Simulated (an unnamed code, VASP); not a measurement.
# Cross-check of AlClO between VASP and the unnamed code

Aim: how closely do two programs agree when they are given the same cell, functional and k mesh? Of the first pair: The structure shown is the start of the unnamed-code relaxation below; VASP solves that cell, so the two are compared at the walk's first step.

Program: the unnamed code. Level of theory: plane waves, with VASP 6.6.1 beside it; PBE. Results are calculated unless marked as measured.

## 1. Set-up

The cell holds 3 atoms: 1 Cl, 1 Al and 1 O. Cell: a = 3.626 Å, b = 3.191 Å, c = 27.085 Å, α = 90.0°, β = 90.0°, γ = 90.0°. Vacuum lies along c. The height across the vacuum is the one that the program set for its solve, not the one typed.

## 2. The unnamed code: relaxation, PBE

The unnamed code runs on its default PAW (the set named soft_2) files.

The two programs are compared at the cell with which this relaxation starts, whose forces are those of its first step.

File input.yaml:

```yaml
crystal:
  lattice:
    - [3.62625, 0.0, 0.0]
    - [0.0, 3.1911, 0.0]
    - [0.0, 0.0, 17.6983]
  atoms:
    - { symbol: Cl, position: [0.0, 0.5, 0.54639587] }
    - { symbol: Al, position: [0.0, 0.0, 0.45945586] }
    - { symbol: O, position: [0.5, 0.0, 0.45360413] }
  periodic: [true, true, false]
kpoints:
  mp_grid: { grid: [6, 7, 1] }
scf:
  occupations: { method: fermi_dirac, width: 0.05 }
hamiltonian:
  xc: pbe
  pseudopotentials: { kind: paw }
output:
  forces: true
  stress: true
relax:
  f_tol: 0.02
  max_steps: 50
  cell: {}
```

The run is started by

```bash
$ dft run input.yaml --threads 4 --pin off --max-ram 8192MiB --backend cpu --events-out ev --progress --plain --runs-dir out
```

Numbers of over 12 decimals in the logs are rounded to 6 here.

Log:

```text
Warning: crystal.periodic: the lattice vector that does not repeat stood 0.000° off the slab's normal, 17.698 Å along it as the deck builds it. The run solves the slab on a vector along the normal, 27.085 Å long, with every atom where it was (on the deck's vector they left 16.06 Å outside them, and the widest stretch free of ions among them is 1.54 Å). A fractional position that the run reports is one of the run's ce [...]
crystal.periodic: the lattice vector that does not repeat stood 0.000° off the slab's normal, 17.698 Å along it as the deck builds it. The run solves the slab on a vector along the normal, 27.085 Å long, with every atom where it was (on the deck's vector they left 16.06 Å outside them, and the widest stretch free of ions among them is 1.54 Å). A fractional position that the run reports is one of the run's cell, which [...]
Engine: dft, aarch64-unknown-linux-gnu
Pseudopotentials: kind: paw
Pseudopotential: Cl, paw, valence charge 7, recommended cutoff 420 eV (normal), Cl.paw
Pseudopotential: Al, paw, valence charge 3, recommended cutoff 420 eV (normal), Al.paw
Pseudopotential: O, paw, valence charge 6, recommended cutoff 420 eV (normal), O.paw
Functional definition: PBE
  parameter kappa = 0.804
  parameter beta = 0.066725
  exchange = pbe_x(kappa = kappa, mu = beta*pi^2/3)
  correlation = pbe_c(beta = beta)
Crystal: 3 atoms, lattice volume = 313.415 Å³
Basis set: ecut = 420 eV, 6049 PW (Γ), exchange–correlation on 50×48×384 points (8 copies of the dense FFT grid, shifted against one another)
Bands: 12, of which v1, the nominal top of the filled ones, is band 8 counted from 1 (7 counted from 0)
Symmetry: 4 space group operations
Space group: Pmm2 (ITA 25), of the structure as read, at distance tolerance 6.8e-5 Å
k-points: 16 of 42
Non-local potential: Cl, projectors of the file, l = 0: 2, l = 1: 2, l = 2: 2
Non-local potential: Al, projectors of the file, l = 0: 2, l = 1: 2, l = 2: 1
Non-local potential: O, projectors of the file, l = 0: 2, l = 1: 2, l = 2: 1
PAW form: soft (Blöchl's): semilocal exchange-correlation on the pseudo side does not see the compensation charge
PAW one-centre angular grid: Cl, 110 points (default); XC on 64 Gauss nodes
PAW one-centre angular grid: Al, 110 points (default); XC on 64 Gauss nodes
PAW one-centre angular grid: O, 110 points (default); XC on 64 Gauss nodes
Initial density: superposition of atomic densities (neutral atoms: chi_scale 0, normalization atom), corrected by the library's trained network
Initial wavefunctions: pseudopotential atomic-orbital guess
Functional: x = pbe(κ = 0.804, μ = 0.219515), c = pbe(β = 0.066725)
SCF iter   1: F=—  HF=-2186.561179 eV  |F-HF|=—  |Δ(HF+E_count)|=         —  Δρ=1.38e-3  dr2=5.99e-3  ethr=1.77e-3  ⟨swp⟩=9.9  Hψ=1827  notcnv=0
preconditioner: auto → none  [insulator: Δε(μ)=2.077 eV  Ē_g=11.718 eV  σ=0.050 eV  W_gap=1.00  n_scr=14 (ndim 8)  ℏωp=8.4 eV  f_vac=0.787  D(μ)=0.00/eV (n_scr^D=0)  ε∞_Penn≈1.5]
[...]
Crystal: 3 atoms, lattice volume = 303.792 Å³
Basis set: ecut = 420 eV, 5875 PW (Γ), exchange–correlation on 48×48×384 points (8 copies of the dense FFT grid, shifted against one another)
iter 1 solved again at ethr=3.14e-6 eV; its pass at ethr=3.10e-3 eV (dr2=5.02e-4 eV) is discarded
SCF iter   1: F=—  HF=-2188.050883 eV  |F-HF|=—  |Δ(HF+E_count)|=         —  Δρ=3.74e-4  dr2=5.28e-4  ethr=3.14e-6  ⟨swp⟩=2.5  Hψ=1820  notcnv=0
preconditioner: auto → none  [insulator: Δε(μ)=4.379 eV  Ē_g=12.973 eV  σ=0.050 eV  W_gap=1.00  n_scr=14 (ndim 8)  ℏωp=8.5 eV  f_vac=0.789  D(μ)=0.00/eV (n_scr^D=0)  ε∞_Penn≈1.4]
SCF iter   2: F=—  HF=-2188.050872 eV  |F-HF|=—  |Δ(HF+E_count)|=   1.18e-5  Δρ=3.04e-4  dr2=2.78e-4  ethr=3.14e-6  ⟨swp⟩=2.2  Hψ=315  notcnv=0
SCF iter   3: F=—  HF=-2188.050912 eV  |F-HF|=—  |Δ(HF+E_count)|=   4.06e-5  Δρ=1.25e-4  dr2=6.65e-5  ethr=1.74e-6  ⟨swp⟩=2.4  Hψ=313  notcnv=0
SCF iter   4: F=—  HF=-2188.050911 eV  |F-HF|=—  |Δ(HF+E_count)|=   8.59e-7  Δρ=6.20e-5  dr2=1.29e-5  ethr=4.16e-7  ⟨swp⟩=2.3  Hψ=289  notcnv=0
SCF iter   5: F=—  HF=-2188.050912 eV  |F-HF|=—  |Δ(HF+E_count)|=   8.42e-7  Δρ=1.63e-5  dr2=5.71e-7  ethr=8.06e-8  ⟨swp⟩=2.4  Hψ=313  notcnv=0
SCF iter   6: F=-2188.050913 eV  HF=-2188.050913 eV  |F-HF|=1.03e-8  |Δ(HF+E_count)|=   5.05e-7  Δρ=4.26e-6  dr2=4.56e-8  ethr=1.87e-9  ⟨swp⟩=6.0  Hψ=798  notcnv=0
SCF 10 converged in 6 iterations: F = -2188.050913 eV  dr2 = 4.56e-8
relax step  10: F+E_penalty+E_count = -2188.05091261 eV  Δ(F+E_penalty+E_count) = -8.473e-4 eV  max|allowed force component| = 2.153e-3 eV/Å  Δτ_max = 0.0074 Å  P = +0.057 N/m  Ω = 303.792 Å³  energy of the carried Pulay correction = -6.905e-4 eV  fix = [c, alpha, beta]  reactions: c +0.000 N/m  (6 SCF iters, dr2 threshold 3.00e-7 eV, accepted)
[...]
relax step  11: F+E_penalty+E_count = -2188.05075853 eV  Δ(F+E_penalty+E_count) = +1.541e-4 eV  max|allowed force component| = 1.017e-2 eV/Å  Δτ_max = 0.0030 Å  P = -0.027 N/m  Ω = 304.655 Å³  energy of the carried Pulay correction = -9.161e-4 eV  fix = [c, alpha, beta]  reactions: c +0.000 N/m  (6 SCF iters, dr2 threshold 1.60e-8 eV, accepted)
[...]
relax step  12: F+E_penalty+E_count = -2188.05076296 eV  Δ(F+E_penalty+E_count) = -4.426e-6 eV  max|allowed force component| = 1.150e-3 eV/Å  Δτ_max = 0.0002 Å  P = -0.001 N/m  Ω = 304.706 Å³  energy of the carried Pulay correction = -9.363e-4 eV  fix = [c, alpha, beta]  reactions: c +0.000 N/m  (5 SCF iters, dr2 threshold 1.56e-8 eV, accepted)
[...]
relax step  13: F+E_penalty+E_count = -2188.05186552 eV  Δ(F+E_penalty+E_count) = -1.103e-3 eV  max|allowed force component| = 1.363e-3 eV/Å  Δτ_max = 0.0000 Å  P = +0.021 N/m  Ω = 304.706 Å³  fix = [c, alpha, beta]  reactions: c +0.000 N/m  stress off target by 3.65e-2 N/m on what of the cell is left free  SCF on the basis re-selected at this cell (its energy is not comparable with the rows above)  (7 SCF iters)
basis re-selected at this cell: Δ(F+E_penalty+E_count) = -1.103e-3 eV, ΔP = +0.021 N/m vs the last step (what re-selecting the basis moved, of the pressure what is left beyond the Pulay correction that the steps carried, after the strain that the cell walked since its last selection, with what the two solves' SCF thresholds leave and, on support functions, any second-order correction that the steps lacked; it is no m [...]
SCF converged after 7 iterations
Free energy (F): -2188.051866 eV
Harris-Foulkes:  -2188.051866 eV  (|F-HF|=1.59e-9)
Internal energy: -2188.051866 eV  (E = F + TS)
E sigma→0 (E₀):  -2188.051866 eV
Fermi energy:    -5.189039 eV
--- Per-component energies (eV) ---
  E_band       = -204.955247
  E_kinetic    = 362.193778
  E_local      = -12053.683943  (includes V_loc(G=0)·N_el)
  E_nonlocal   = 86.243305
  E_hartree    = 5841.279157
  E_xc         = -220.986765
  E_vxc        = -245.487673  (∫ρ·V_xc dr)
  E_paw        = -1285.240319  (= ΣΔE_a)
  E_vpaw       = -36.781622  (= ΣTr[D̂ρ^β])
  E_aug_tail   = 0.002590  (compensation charges beyond the density's cutoff)
  E_ewald      = 5082.140332
  E_smearing   = -0.000000  (= −TS)
  E_closure    = 0.000000  (closes the sum)
  Σ components = -2188.051866   (vs F -2188.051866, Δ=0.00e0)
--- Forces (eV/Å), atoms counted from 1 ---
  atom   1  Cl     0.00000000     0.00000000    -0.00002358
  atom   2  Al     0.00000000     0.00000000     0.00136332
  atom   3  O      0.00000000     0.00000000    -0.00134017
  max |Σ_I F_I| component: 4.31e-7 eV/Å
--- 2D stress c σ (N/m, compression-positive) ---
        0.005096       0.000000       0.000000
        0.000000       0.036526       0.000000
        0.000000       0.000000       0.000000
  P = ½ c Tr σ = 0.0208 N/m
--- Relaxed structure (11 steps of the walk, 11 accepted, 2 SCFs on fresh bases) ---
  F+E_penalty+E_count = -2188.05186552 eV   max|allowed force component| = 1.363e-3 eV/Å   (the final SCF, on the basis selected at the relaxed cell)
  cell:  # Å, volume = 304.7061 Å³
    - [3.163915, 0.0, 0.0]
    - [0.0, 3.555784, 0.0]
    - [0.0, 0.0, 27.084512]
  atoms:
    - { symbol: Cl, position: [0.0, 0.5, 0.362504] }
    - { symbol: Al, position: [0.0, 0.0, 0.307572] }
    - { symbol: O, position: [0.500000, 0.0, 0.283601] }
```

The job ended after 20 s (4 threads of Arm Neoverse V1, shared host; peak memory 0.54 GiB).

## 3. VASP: single point, PBE, start cell, pair 1

The same cell, functional, mesh and smearing now go to VASP, with its own data sets.

Lines of VASP's logs that name or quote its potential files are left out.

File INCAR:

```
SYSTEM = AlClO
PREC = Accurate
ENCUT = 520
EDIFF = 1E-06
NELM = 120
ISMEAR = -1
SIGMA = 0.05
LREAL = .FALSE.
ALGO = Normal
GGA = PE
NBANDS = 14
LORBIT = 11
LWAVE = .FALSE.
LCHARG = .FALSE.
ISIF = 2
LDIPOL = .TRUE.
IDIPOL = 3
DIPOL = 0.5 0.5 0.318
LVHAR = .TRUE.
LASPH = .TRUE.
GGA_COMPAT = .FALSE.
EFERMI = MIDGAP
NELMDL = -8
KPAR = 2
```

File POSCAR:

```
AlClO
1.0
    3.6262500000      0.0000000000      0.0000000000
    0.0000000000      3.1911000000      0.0000000000
    0.0000000000      0.0000000000     27.0845120000
Cl Al O
1 1 1
Direct
    0.0000000000      0.5000000000      0.3570408800
    0.0000000000      0.0000000000      0.3002301832
    0.5000000000      0.0000000000      0.2964063742
```

File KPOINTS:

```
Automatic mesh
0
Gamma
6 7 1
0 0 0
```

Potentials, in the order of the species: Cl, Al and O (PBE family, release 64).

The run is started by

```bash
$ mpirun -np 2 vasp_std
```

Log:

```text
[banner, memory and clock lines left out]
running    2 mpi-ranks, on    1 nodes
 distrk:  each k-point on    1 cores,    2 groups
 distr:  one band on    1 cores,    1 groups

 POSCAR found type information on POSCAR ClAlO
 POSCAR found :  3 types and       3 ions
 LDA part: xc-table for (Slater+PW92), standard interpolation
 POSCAR, INCAR and KPOINTS ok, starting setup
 FFT: planning ... GRIDC
 FFT: planning ... GRID_SOFT
 FFT: planning ... GRID
 WAVECAR not read
 entering main loop
       N       E                     dE             d eps       ncg     rms          rms(c)
DAV:   1     0.147377815132E+03    0.14738E+03   -0.49214E+03   464   0.771E+02
DAV:   2     0.503181095520E+01   -0.14235E+03   -0.12986E+03   840   0.157E+02
DAV:   3    -0.179095251600E+02   -0.22941E+02   -0.22715E+02   568   0.885E+01
DAV:   4    -0.184710128281E+02   -0.56149E+00   -0.56060E+00   610   0.166E+01
DAV:   5    -0.184824459970E+02   -0.11433E-01   -0.11429E-01   592   0.233E+00
DAV:   6    -0.184828424057E+02   -0.39641E-03   -0.39638E-03   592   0.470E-01
DAV:   7    -0.184828594563E+02   -0.17051E-04   -0.17050E-04   610   0.928E-02
DAV:   8    -0.184828602726E+02   -0.81625E-06   -0.81612E-06   610   0.212E-02    0.107E+01
DAV:   9    -0.154050189320E+02    0.30778E+01   -0.12178E+01   580   0.288E+01    0.517E+00
DAV:  10    -0.152788244603E+02    0.12619E+00   -0.68591E-01   592   0.622E+00    0.325E+00
DAV:  11    -0.151893977139E+02    0.89427E-01   -0.36101E-01   586   0.488E+00    0.847E-01
DAV:  12    -0.151798235410E+02    0.95742E-02   -0.17794E-02   610   0.135E+00    0.488E-01
DAV:  13    -0.151781040857E+02    0.17195E-02   -0.15371E-02   574   0.816E-01    0.202E-01
DAV:  14    -0.151779970978E+02    0.10699E-03   -0.18034E-03   598   0.297E-01    0.959E-02
[...]
DAV:  20    -0.151787187865E+02   -0.13123E-03   -0.15910E-05   484   0.183E-02    0.446E-03
DAV:  21    -0.151787898081E+02   -0.71022E-04   -0.67050E-06   568   0.197E-02    0.667E-03
DAV:  22    -0.151788778458E+02   -0.88038E-04   -0.81735E-06   496   0.158E-02    0.214E-03
DAV:  23    -0.151788895629E+02   -0.11717E-04   -0.53710E-07   480   0.466E-03    0.140E-03
DAV:  24    -0.151789334738E+02   -0.43911E-04   -0.30336E-06   508   0.551E-03    0.120E-03
DAV:  25    -0.151789355793E+02   -0.21055E-05   -0.63714E-08   482   0.138E-03    0.532E-04
DAV:  26    -0.151789403805E+02   -0.48012E-05   -0.11321E-07   398   0.168E-03    0.579E-04
DAV:  27    -0.151789411427E+02   -0.76222E-06   -0.32267E-08   446   0.832E-04
   1 F= -.15178941E+02 E0= -.15178941E+02  d E =-.125819E-09
```

Hardware: 2 MPI ranks of Intel Xeon Platinum 8259CL at 2.50GHz (Skylake/Cascade Lake), shared host.

(Continued in part 2 of 2.)

[Lines on the potential files, build, host, timing and source positions are cut from VASP's logs without a mark.]

[Logs are printed without paths, hosts, clocks, repeated set-up lines and the standing remarks that a program may print on its own settings, such as how far it seeks lower states.]

[Hosts, paths, dates, database ids (printed as entryN), source tags and the programs' standing remarks are cut or masked in the printed files.]

[VASP runs that did not converge can be left out without a line of their own.]
